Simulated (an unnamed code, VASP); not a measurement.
# HfO2 in two plane-wave programs, part 2 of 2

Aim: how closely do two programs agree when they are given the same cell, functional and k mesh? Of the first pair: The structure shown is the start of the unnamed-code relaxation below; VASP solves that cell, so the two are compared at the walk's first step.

VASP 6.6.1 and the unnamed code.

So far. Step 3 (VASP: single point, PBE, start cell, pair 1): The run ends at a pressure of -12.37 GPa, with forces up to 0.18 eV/Å.

### 6. VASP: single point, PBE, cell relaxed in part, pair 2

Level of this step: PBE; plane waves and PAW (O, Hf_pv) (VASP).

The same cell, functional and mesh now go to VASP, with its own data sets.

The input, INCAR:

```
SYSTEM = HfO2
PREC = Accurate
ENCUT = 600
EDIFF = 1E-06
NELM = 120
ISMEAR = 0
SIGMA = 0.01
LREAL = .FALSE.
ALGO = Normal
GGA = PE
NBANDS = 28
LASPH = .TRUE.
LORBIT = 11
LWAVE = .FALSE.
LCHARG = .FALSE.
ISIF = 2
GGA_COMPAT = .FALSE.
EFERMI = MIDGAP
KPAR = 2
```

The input, POSCAR:

```
HfO2
1.0
    3.6503444410      0.0000000000      0.0000000000
    0.0000000000      3.6503444410      0.0000000000
    0.0000000000      0.0000000000      5.4426273916
O Hf
4 2
Direct
    0.0000000000      0.5000000000      0.6799520135
    0.5000000000      0.0000000000      0.8200479865
    0.5000000000      0.0000000000      0.3200479865
    0.0000000000      0.5000000000      0.1799520135
    0.5000000000      0.5000000000      0.5000000000
    0.0000000000      0.0000000000      0.0000000000
```

The input, KPOINTS:

```
Automatic mesh
0
Gamma
8 8 4
0 0 0
```

Potentials, in the order of the species: O and Hf_pv (PBE family, release 64).

Launch:

```
mpirun -np 2 vasp_std
```

Numbers of over 12 decimals in the logs are rounded to 6 here.

The program printed:

```text
[... set-up lines as in an earlier step ...]
 entering main loop
       N       E                     dE             d eps       ncg     rms          rms(c)
DAV:   1     0.273774171072E+03    0.27377E+03   -0.27305E+04  2528   0.174E+03
DAV:   2    -0.567661155833E+02   -0.33054E+03   -0.32231E+03  3260   0.398E+02
DAV:   3    -0.716450028398E+02   -0.14879E+02   -0.14827E+02  2908   0.777E+01
DAV:   4    -0.718236154014E+02   -0.17861E+00   -0.17845E+00  3492   0.935E+00
[...]
DAV:  12    -0.605400115972E+02   -0.32063E-04   -0.57487E-05  3212   0.457E-02    0.124E-01
DAV:  13    -0.605400139241E+02   -0.23269E-05   -0.46994E-06  2968   0.144E-02    0.780E-03
DAV:  14    -0.605400144885E+02   -0.56440E-06   -0.46028E-07  1804   0.459E-03
   1 F= -.60540014E+02 E0= -.60540014E+02  d E =0.000000E+00
```

Hardware: 2 MPI ranks of Intel Xeon Platinum 8375C at 2.90GHz (Ice Lake), shared host.

Parts of OUTCAR (step 6):

```text
  Total       -5.0384440     -5.0384440     -4.9028210      0.0000000      0.0000000     -0.0000000
  in kB     -111.3091143   -111.3091143   -108.3129345      0.0000000      0.0000000     -0.0000000
  external PRESSURE =    -110.3103877 kB  Pullay stress =       0.0000000 kB

 POSITION                                       TOTAL-FORCE (eV/Angst)
 -----------------------------------------------------------------------------------
      0.00000      1.82517      3.70073        -0.000000      0.000000     -0.067875
      1.82517      0.00000      4.46322        -0.000000     -0.000000      0.067875
      1.82517      0.00000      1.74190        -0.000000      0.000000      0.067875
      0.00000      1.82517      0.97941        -0.000000      0.000000     -0.067875
      1.82517      1.82517      2.72131         0.000000     -0.000000      0.000000
      0.00000      0.00000      0.00000        -0.000000      0.000000      0.000000
 -----------------------------------------------------------------------------------
    total drift:                                0.000000     -0.000000      0.000000

  FREE ENERGIE OF THE ION-ELECTRON SYSTEM (eV)
  ---------------------------------------------------
  free  energy   TOTEN  =       -60.5400144885 eV

  energy  without entropy=      -60.5400144885  energy(sigma->0) =      -60.54001449

[... 1 part as in an earlier step ...]

[... 2 further parts left out ...]
[key lines of the parts left out:]
E-fermi :   4.9664
```

The run ends at a pressure of -11.03 GPa, with forces up to 0.068 eV/Å.

### 7. Comparison

What differs besides the data sets and the points named for the pairs above, as far as they apply: the data sets hold 76 valence electrons in the unnamed code (on its PAW soft_1 files) and 44 in VASP; the cutoff is 420 eV in the unnamed code and 600 eV in VASP; the unnamed code's pressure holds a Pulay correction, VASP's none. Total energies have different zeros and are not compared.

Both answers:

```csv
quantity,unnamed code,VASP,difference
pressure (GPa),-8.05,-11.03,+2.99
gap on the k mesh (eV),4.695,4.656,+0.039
```

Forces (eV/Å; atoms numbered as in POSCAR):

```csv
atom,"unnamed code x, y, z","VASP x, y, z"
O1,"0.000, 0.000, 0.000","0.000, 0.000, -0.068"
O2,"0.000, 0.000, 0.000","0.000, 0.000, 0.068"
O3,"0.000, 0.000, 0.000","0.000, 0.000, 0.068"
O4,"0.000, 0.000, 0.000","0.000, 0.000, -0.068"
Hf5,"0.000, 0.000, 0.000","0.000, 0.000, 0.000"
Hf6,"0.000, 0.000, 0.000","0.000, 0.000, 0.000"
```

The forces differ by 32 meV/Å r.m.s., where the r.m.s. force is 0.000 eV/Å in the unnamed code and 0.032 eV/Å in VASP: the atoms lie near their places of rest in the unnamed code, so a percentage would say little (all taken over all components). A gap on the mesh is an upper bound, since the band edges may lie between its points; neither run holds spin-orbit coupling, which can move the band edges of a compound of Hf.

### 8. The unnamed code: relaxation, PBE

The two programs are compared at the cell with which this relaxation starts, whose forces are those of its first step. The cell compared in this pair holds 67.73 Å³, against 72.52 Å³ for the pair before.

The structure compared here is the start of the unnamed-code relaxation; VASP solves that cell, so the two are compared at the walk's first step.

The input, input.yaml:

```yaml
crystal:
  lattice:
    - [3.6197415663, 0.0, 0.0]
    - [0.0, 3.6197415663, 0.0]
    - [0.0, 0.0, 5.1695232642]
  atoms:
    - { symbol: O, position: [0.0, 0.5, 0.7166961188] }
    - { symbol: O, position: [0.5, 0.0, 0.7833038812] }
    - { symbol: O, position: [0.5, 0.0, 0.2833038812] }
    - { symbol: O, position: [0.0, 0.5, 0.2166961188] }
    - { symbol: Hf, position: [0.5, 0.5, 0.5] }
    - { symbol: Hf, position: [0.0, 0.0, 0.0] }
kpoints:
  mp_grid: { grid: [8, 8, 4] }
hamiltonian:
  xc: pbe
  pseudopotentials: { kind: paw, paw: { folder: soft_1 } }
scf:
  occupations: { method: fixed }
output:
  forces: true
  stress: true
  eigenvalues: true
relax:
  adjacent_minimum: "off"
  f_tol: 0.001
  max_steps: 60
  cell: { stress_tol: 0.01, fix: [volume] }
```

Launch:

```
dft run input.yaml --threads 8 --pin off --max-ram 16384MiB --backend cpu --events-out ev --progress --plain --runs-dir out
```

The program printed:

```text
[...]
Crystal: 6 atoms, lattice volume = 67.734 Å³
Basis set: ecut = 420 eV, 1313 PW (Γ), exchange–correlation on 50×50×72 points (8 copies of the dense FFT grid, shifted against one another)
Bands: 46, of which v1, the nominal top of the filled ones, is band 38 counted from 1 (37 counted from 0)
Symmetry: 16 space group operations
[...]
k-points: 45 of 256
[...]
--- Relaxed structure (7 steps of the walk, 6 accepted, 2 SCFs on fresh bases) ---
[...]
cell:  # Å, volume = 67.7338 Å³
    - [3.596186, 0, 0]
    - [0, 3.596186, 0]
    - [0, 0, 5.237467]
  atoms:
    - { symbol: O, position: [0, 0.5, 0.695458] }
    - { symbol: O, position: [0.5, 0, 0.804542] }
    - { symbol: O, position: [0.5, 0, 0.304542] }
    - { symbol: O, position: [0, 0.5, 0.195458] }
    - { symbol: Hf, position: [0.5, 0.5, 0.5] }
    - { symbol: Hf, position: [0, 0, 0] }
[key lines of the parts left out:]
SCF converged after 7 iterations
Free energy (F): -33724.728844 eV
Fermi energy:    13.366557 eV
P = ⅓ Tr σ = 1.7452 GPa (17.452 kbar)
```

The job ended after 12 s (8 threads of Arm Neoverse V2, shared host; peak memory 0.55 GiB).

### 9. VASP: single point, PBE, start cell, pair 3

The same cell, functional and mesh now go to VASP, with its own data sets.

INCAR, as its differences from that of step 6:

```diff
@@ -2,3 +2,3 @@
 PREC = Accurate
-ENCUT = 600
+ENCUT = 520
 EDIFF = 1E-06
```

The input, POSCAR:

```
HfO2
1.0
    3.6197420000      0.0000000000      0.0000000000
    0.0000000000      3.6197420000      0.0000000000
    0.0000000000      0.0000000000      5.1695230000
O Hf
4 2
Direct
    0.0000000000      0.5000000000      0.7166961052
    0.5000000000      0.0000000000      0.7833039915
    0.5000000000      0.0000000000      0.2833038948
    0.0000000000      0.5000000000      0.2166962020
    0.5000000000      0.5000000000      0.5000000967
    0.0000000000      0.0000000000      0.0000000000
```

KPOINTS is that of step 6.

Launch:

```
mpirun -np 2 vasp_std
```

The program printed:

```text
[... set-up lines as in an earlier step ...]
 entering main loop
       N       E                     dE             d eps       ncg     rms          rms(c)
DAV:   1     0.257687263005E+03    0.25769E+03   -0.25399E+04  2520   0.156E+03
DAV:   2    -0.586338266678E+02   -0.31632E+03   -0.30840E+03  3296   0.382E+02
DAV:   3    -0.719370545230E+02   -0.13303E+02   -0.13267E+02  2992   0.733E+01
DAV:   4    -0.720695836602E+02   -0.13253E+00   -0.13244E+00  3320   0.808E+00
[...]
DAV:  12    -0.605940083841E+02   -0.31606E-04   -0.95186E-05  3184   0.550E-02    0.164E-01
DAV:  13    -0.605940098953E+02   -0.15113E-05   -0.60772E-06  2932   0.161E-02    0.291E-02
DAV:  14    -0.605940105225E+02   -0.62719E-06   -0.70455E-07  1732   0.550E-03
   1 F= -.60594011E+02 E0= -.60594011E+02  d E =0.000000E+00
```

Hardware: 2 MPI ranks of Intel Xeon Platinum 8375C at 2.90GHz (Ice Lake), shared host.

Parts of OUTCAR (step 9):

```text
  Total       -2.8462709     -2.8462709     -2.3009365      0.0000000      0.0000000      0.0000000
  in kB      -67.3257369    -67.3257369    -54.4263866      0.0000000      0.0000000      0.0000000
  external PRESSURE =     -63.0259534 kB  Pullay stress =       0.0000000 kB

 POSITION                                       TOTAL-FORCE (eV/Angst)
 -----------------------------------------------------------------------------------
      0.00000      1.80987      3.70498        -0.000000      0.000000     -0.340316
      1.80987      0.00000      4.04931         0.000000      0.000000      0.340316
      1.80987      0.00000      1.46455        -0.000000      0.000000      0.340316
      0.00000      1.80987      1.12022         0.000000      0.000000     -0.340316
      1.80987      1.80987      2.58476        -0.000000     -0.000000      0.000000
      0.00000      0.00000      0.00000        -0.000000      0.000000      0.000000
 -----------------------------------------------------------------------------------
    total drift:                                0.000000      0.000000     -0.001265

  FREE ENERGIE OF THE ION-ELECTRON SYSTEM (eV)
  ---------------------------------------------------
  free  energy   TOTEN  =       -60.5940105225 eV

  energy  without entropy=      -60.5940105225  energy(sigma->0) =      -60.59401052

[... 1 part as in an earlier step ...]

[... 2 further parts left out ...]
[key lines of the parts left out:]
E-fermi :   5.6244
```

The run ends at a pressure of -6.30 GPa, with forces up to 0.34 eV/Å.

### 10. Differences

What differs besides the data sets and the points named for the pairs above, as far as they apply: the data sets hold 76 valence electrons in the unnamed code (on its PAW soft_1 files) and 44 in VASP. Total energies have different zeros and are not compared.

Forces (eV/Å; atoms numbered as in POSCAR):

```csv
atom,"unnamed code x, y, z","VASP x, y, z"
O1,"0.000, 0.000, -0.308","0.000, 0.000, -0.340"
O2,"0.000, 0.000, 0.308","0.000, 0.000, 0.340"
O3,"0.000, 0.000, 0.308","0.000, 0.000, 0.340"
O4,"0.000, 0.000, -0.308","0.000, 0.000, -0.340"
Hf5,"0.000, 0.000, 0.000","0.000, 0.000, 0.000"
Hf6,"0.000, 0.000, 0.000","0.000, 0.000, 0.000"
```

The forces differ by 15 meV/Å r.m.s., which is 9.4 % of the r.m.s. force of 0.160 eV/Å (both taken over all components).

### 11. Outcome

```json
{
  "r.m.s. force difference (single point, PBE, start cell, pair 1)": "30 meV/Å",
  "r.m.s. force difference (single point, PBE, cell relaxed in part, pair 2)": "32 meV/Å",
  "difference in pressure (single point, PBE, cell relaxed in part, pair 2)": "3.0 GPa",
  "r.m.s. force difference (single point, PBE, start cell, pair 3)": "15 meV/Å"
}
```

The difference in pressure is 3.0 GPa (single point, PBE, cell relaxed in part, pair 2), beyond the 1 GPa picked in this series as the mark of a large difference. The data sets hold unlike numbers of valence electrons (76 in the unnamed code and 44 in VASP), so part of the differences may come from the potentials. What causes the difference of the single point, PBE, start cell, pair 1 pair stays open here. By the marks of this series, far apart in the single point, PBE, cell relaxed in part, pair 2 pair: the r.m.s. force difference, 32 meV/Å and the difference in pressure, 3.0 GPa. What causes the difference of the single point, PBE, cell relaxed in part, pair 2 pair stays open here. What causes the difference of the single point, PBE, start cell, pair 3 pair stays open here. 3 further pairs of this series are not shown here. Such differences can come from data sets, numerical settings and the points named under the comparisons, not from the functional's error against experiment.

[Lines on the potential files, build, host, timing and source positions are cut from VASP's logs without a mark.]

[Logs are printed without paths, hosts, clocks, repeated set-up lines and the standing remarks that a program may print on its own settings, such as how far it seeks lower states.]

[Hosts, paths, dates, database ids (printed as entryN), source tags and the programs' standing remarks are cut or masked in the printed files.]

[VASP runs that did not converge can be left out without a line of their own.]
